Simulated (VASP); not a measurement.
# BW2 (I4/mcm) in VASP: further runs

The runs below take BW2 through single point, with r2SCAN.

Program: VASP 6.6.1. These are calculated values, not measurements. Logs are shortened: lines on timing, memory, paths and dates and some standing lists are left out, and cuts for length are marked.

### Step 1. The cell of the first run

The structure is tetragonal, space group I4/mcm (No. 140). The conventional cell has a = 5.503 Å, b = 5.503 Å, c = 4.714 Å, α = 90.00°, β = 90.00°, γ = 90.00°. Within 3.1 Å of B (site symmetry 422) lie 2 B at 2.36 Å and 8 W at 2.36 Å. Within 3.1 Å of W (site symmetry m2m) lie 4 B at 2.36 Å and 11 W at 2.64 to 3.01 Å.

### Step 2. Single point, r2SCAN (11.89 Å³/atom)

Contents of POSCAR:

```
BW2
1.0
   -2.7512584857      2.7512584857      2.3571476495
    2.7512584857     -2.7512584857      2.3571476495
    2.7512584857      2.7512584857     -2.3571476495
B W
2 4
Direct
    0.2500000000      0.2500000000      0.0000000000
    0.7500000000      0.7500000000      0.0000000000
    0.6697439497      0.1697439497      0.8394878995
    0.1697439497      0.3302560503      0.5000000000
    0.3302560503      0.8302560503      0.1605121005
    0.8302560503      0.6697439497      0.5000000000
```

Contents of INCAR.step1:

```
SYSTEM = BW2
ALGO     = Normal         ! electronic algorithm
EDIFF    = 1E-5           ! SCF threshold, eV
ENCUT    = 910            ! plane-wave cutoff, eV
GGA      = PE             ! functional
GGA_COMPAT= .FALSE.      
ISMEAR   = 0              ! smearing method
LASPH    = .TRUE.         ! aspherical terms in the spheres
LCHARG   = .FALSE.        ! write CHGCAR
LREAL    = .FALSE.        ! projectors in reciprocal space
LWAVE    = .TRUE.         ! write WAVECAR
NBANDS   = 40             ! bands
NELM     = 120            ! most SCF steps
PREC     = Accurate       ! precision mode
SIGMA    = 0.1            ! smearing width, eV
```

Contents of INCAR.step2:

```
SYSTEM = BW2
ALGO     = Normal         ! electronic algorithm
EDIFF    = 1E-6           ! SCF threshold, eV
ENCUT    = 910            ! plane-wave cutoff, eV
GGA_COMPAT= .FALSE.      
ISIF     = 2              ! what is computed and relaxed
ISMEAR   = 0              ! smearing method
ISTART   = 1            
LASPH    = .TRUE.         ! aspherical terms in the spheres
LCHARG   = .FALSE.        ! write CHGCAR
LMIXTAU  = .TRUE.       
LREAL    = .FALSE.        ! projectors in reciprocal space
LWAVE    = .FALSE.        ! write WAVECAR
METAGGA  = R2SCAN         ! meta-GGA
NBANDS   = 40             ! bands
NELM     = 120            ! most SCF steps
PREC     = Accurate       ! precision mode
SIGMA    = 0.1            ! smearing width, eV
```

Contents of KPOINTS:

```
k-points
0
G
  10 10 10
  0 0 0
```

Potentials or basis: VASP PAW PBE potentials, release 64 (B_h, W_sv).

The run is started by

```
$ cat potpaw_PBE.64/B_h/POTCAR potpaw_PBE.64/W_sv/POTCAR > POTCAR
$ cp INCAR.step1 INCAR
$ mpirun -np 1 vasp_std > vasp.out
$ cp INCAR.step2 INCAR
$ mpirun -np 1 vasp_std > vasp.out
```

OUTCAR:

```text
SYSTEM = BW2
   EDIFF = 1E-6
   ENCUT = 910
   ISIF = 2
   ISMEAR = 0
   ISTART = 1
   LASPH = .TRUE.
   LREAL = .FALSE.
   METAGGA = R2SCAN
   NELM = 120
   PREC = Accurate

 ion  position               nearest neighbor table
   1  0.250  0.250  0.000-   3 2.36   5 2.36   4 2.36   6 2.36   4 2.36   6 2.36   5 2.36   3 2.36

   2  0.750  0.750  0.000-   3 2.36   5 2.36   4 2.36   6 2.36   6 2.36   4 2.36   3 2.36   5 2.36

   3  0.670  0.170  0.839-   1 2.36   2 2.36   1 2.36   2 2.36   5 2.64   5 2.67   5 2.67   4 2.89
                             6 2.89   6 2.89   4 2.89   4 3.01   6 3.01   6 3.01   4 3.01
   4  0.170  0.330  0.500-   2 2.36   1 2.36   1 2.36   2 2.36   6 2.64   6 2.67   6 2.67   5 2.89
                             3 2.89   5 2.89   3 2.89   3 3.01   5 3.01   5 3.01   3 3.01
   5  0.330  0.830  0.161-   1 2.36   2 2.36   1 2.36   2 2.36   3 2.64   3 2.67   3 2.67   6 2.89
                             4 2.89   6 2.89   4 2.89   6 3.01   4 3.01   4 3.01   6 3.01
   6  0.830  0.670  0.500-   1 2.36   2 2.36   2 2.36   1 2.36   4 2.64   4 2.67   4 2.67   5 2.89
                             3 2.89   5 2.89   3 2.89   3 3.01   5 3.01   3 3.01   5 3.01

  LATTYP: Found a body centered tetragonal cell.
 ALAT       =     5.5025169714
 C/A-ratio  =     0.8567525232

  Lattice vectors:

 A1 = (  -2.7512584857,   2.7512584857,   2.3571476495)
 A2 = (   2.7512584857,  -2.7512584857,   2.3571476495)
 A3 = (   2.7512584857,   2.7512584857,  -2.3571476495)

Analysis of symmetry for initial positions (statically):
=====================================================================
 Subroutine PRICEL returns:
 Original cell was already a primitive cell.

 Routine SETGRP: Setting up the symmetry group for a
 body centered tetragonal supercell.

 Subroutine GETGRP returns: Found 16 space group operations
 (whereof  8 operations were pure point group operations)
 out of a pool of 16 trial point group operations.

The static configuration has the point symmetry C_4h.
 The point group associated with its full space group is D_4h.

Analysis of symmetry for dynamics (positions and initial velocities):
=====================================================================
 Subroutine PRICEL returns:
 Original cell was already a primitive cell.

 Routine SETGRP: Setting up the symmetry group for a
 body centered tetragonal supercell.

 Subroutine GETGRP returns: Found 16 space group operations
 (whereof  8 operations were pure point group operations)
 out of a pool of 16 trial point group operations.

The dynamic configuration has the point symmetry C_4h.
 The point group associated with its full space group is D_4h.

 Subroutine INISYM returns: Found 16 space group operations
[... 107 lines left out ...]
   EDIFFG = 0.1E-04   stopping-criterion for IOM
   NSW    =      0    number of steps for IOM
   IBRION =     -1    ionic relax: 0-MD 1-quasi-New 2-CG
   NFREE  =      0    steps in history (QN), initial steepest desc. (CG)
   ISIF   =      2    stress and relaxation
   ISYM   =      2    0-nonsym 1-usesym 2-fastsym
   POTIM  = 0.5000    time-step for ionic-motion
   TEBEG  =    0.0;   TEEND  =   0.0 temperature during run
   PSTRESS=    0.0 pullay stress
   NELECT =      62.0000    total number of electrons
   NUPDOWN=      -1.0000    fix difference up-down
   EMIN   =  10.00;   EMAX   =-10.00  energy-range for DOS
   EFERMI =   0.00;   METHOD = LEGACY
   ISMEAR =     0;   SIGMA  =   0.10  broadening in eV -4-tet -1-fermi 0-gaus
   EFERMI_NEDOS =   21; number of points for ismear=-14 and -15
   IALGO  =     38    algorithm
   IMIX   =      4    mixing-type and parameters
     AMIX     =   0.40;   BMIX     =  1.00
     AMIX_MAG =   1.60;   BMIX_MAG =  1.00
  volume/ion in A,a.u.               =      11.89        80.27
  Fermi-wavevector in a.u.,A,eV,Ry     =   1.562076  2.951896 33.199330  2.440082
  Thomas-Fermi vector in A             =   2.665048
   LORBIT       =      0    0 simple, 1 ext, 2 COOP (PROOUT), +10 PAW based schemes
   METAGGA = R2SCAN    functional components
   LHFCALC =     F    Hartree Fock is set to
   AEXX    =    0.0000 exact exchange contribution
   IVDW    =     0    specifies the selected vdW correction
   LEPSILON=     F    determine dielectric tensor
   LRPA    =     F    only Hartree local field effects (RPA)
 non-spin polarized calculation
 Gauss-broadening in eV      SIGMA  =   0.10
  energy-cutoff  :      910.00
  volume of cell :       71.37
 maximum number of plane-waves:      4488
 NGX is ok and might be reduce to    48
   NGX = 23   NGY = 23   NGZ = 23

 number of electron      62.0000001 magnetization

 Free energy of the ion-electron system (eV)
  ---------------------------------------------------
  ext. energy  EPLUGINS =         0.00000000
  ---------------------------------------------------
  free energy    TOTEN  =      -221.56954701 eV

  energy without entropy =     -221.55270268  energy(sigma->0) =     -221.56112485

 E-fermi :  12.2280     XC(G=0): -15.1933

 val. band max:       12.2250153762   @ k =  -0.4000   0.5000   0.4000
 cond. band min:      12.2340723357   @ k =  -0.3000   0.3000   0.3000
 fundamental gap:      0.0090569595
 Fermi energy:        12.2280145830

 k-point     1 :       0.0000    0.0000    0.0000
  band No.  band energies     occupation
      1     -63.8884      2.00000
      2     -63.7771      2.00000
      3     -63.6877      2.00000
      4     -63.6877      2.00000
      5     -27.8982      2.00000
      6     -27.8409      2.00000
[... 1021 lines left out ...]
     39      16.4483      0.00000
     40      16.9977      0.00000

 [... further k-points ...]
[... 5 lines left out ...]
  --------------------------------------------------------------------------------------
  -------------------------------------------------------------------------------------
  Total        5.5352610      5.5352610      5.5391146      0.0000000     -0.0000000      0.0000000
  in kB      124.2622219    124.2622219    124.3487318      0.0000000     -0.0000000      0.0000000
  external PRESSURE =     124.2910585 kB  Pullay stress =       0.0000000 kB

 VOLUME and BASIS-vectors are now :
 -----------------------------------------------------------------------------
  energy-cutoff  :      910.00
  volume of cell :       71.37
      direct lattice vectors                 reciprocal lattice vectors
    -2.751258486  2.751258486  2.357147649     0.000000000  0.181735014  0.212120781
     2.751258486 -2.751258486  2.357147649     0.181735014  0.000000000  0.212120781
     2.751258486  2.751258486 -2.357147649     0.181735014  0.181735014  0.000000000

 POSITION                                       TOTAL-FORCE (eV/Angst)
 -----------------------------------------------------------------------------------
      0.00000      0.00000      1.17857        -0.000000     -0.000000     -0.000000
      0.00000      0.00000      3.53572        -0.000000     -0.000000     -0.000000
      0.93402      3.68528     -0.00000         0.006337      0.006337     -0.000000
      1.81724      0.93402      0.00000        -0.006337      0.006337      0.000000
      1.81724     -0.93402      2.35715        -0.006337     -0.006337      0.000000
      0.93402      1.81724      2.35715         0.006337     -0.006337      0.000000
 -----------------------------------------------------------------------------------
    total drift:                               -0.000000     -0.000000     -0.000000

  FREE ENERGIE OF THE ION-ELECTRON SYSTEM (eV)
  ---------------------------------------------------
  free  energy   TOTEN  =      -221.5695470087 eV

  energy  without entropy=     -221.5527026848  energy(sigma->0) =     -221.56112485
```

OSZICAR.step1:

```text
N       E                     dE             d eps       ncg     rms          rms(c)
DAV:   1     0.938491148397E+03    0.93849E+03   -0.48281E+04  8160   0.267E+03
DAV:   2    -0.698116663663E+01   -0.94547E+03   -0.91768E+03  8208   0.725E+02
DAV:   3    -0.696306984572E+02   -0.62650E+02   -0.59188E+02  9616   0.161E+02
DAV:   4    -0.717388660753E+02   -0.21082E+01   -0.20666E+01 10056   0.272E+01
DAV:   5    -0.717798752160E+02   -0.41009E-01   -0.40967E-01  9432   0.404E+00    0.530E+01
DAV:   6    -0.669583703427E+02    0.48215E+01   -0.17032E+01 10552   0.210E+01    0.197E+01
DAV:   7    -0.666899452653E+02    0.26843E+00   -0.21368E+00  9808   0.749E+00    0.471E+00
DAV:   8    -0.666372264275E+02    0.52719E-01   -0.11715E-01  9800   0.181E+00    0.734E-01
DAV:   9    -0.666320718133E+02    0.51546E-02   -0.14836E-02 10576   0.782E-01    0.235E-01
DAV:  10    -0.666319257180E+02    0.14610E-03   -0.15161E-03  9392   0.291E-01    0.484E-02
DAV:  11    -0.666319228804E+02    0.28376E-05   -0.12786E-04 10144   0.891E-02    0.101E-02
DAV:  12    -0.666319212826E+02    0.15978E-05   -0.98746E-06  6048   0.265E-02
   1 F= -.66631921E+02 E0= -.66623065E+02  d E =-.177116E-01
```

It took 42 min on 1 thread of Intel Xeon 6975P-C (Granite Rapids), shared host; peak memory 0.72 GiB.

Results:

- Free energy: -221.5695 eV
- Pressure: 12.4 GPa
- Largest force: 0.009 eV/Å
- Band gap on the k mesh: zero (bands 31 and 32 overlap by 1.00 eV)

Forces on the atoms (eV/Å):
```
B    0.000  0.000  0.000
B    0.000  0.000  0.000
W    0.006  0.006  0.000
W   -0.006  0.006  0.000
W   -0.006 -0.006  0.000
W    0.006 -0.006  0.000
```

Caveat: the cell stands under pressure; the PAW data sets were made with another functional, which shifts forces and pressure a little; spin-orbit coupling is left out, which moves the levels of the heavy elements.

[end of part 1 of 2]
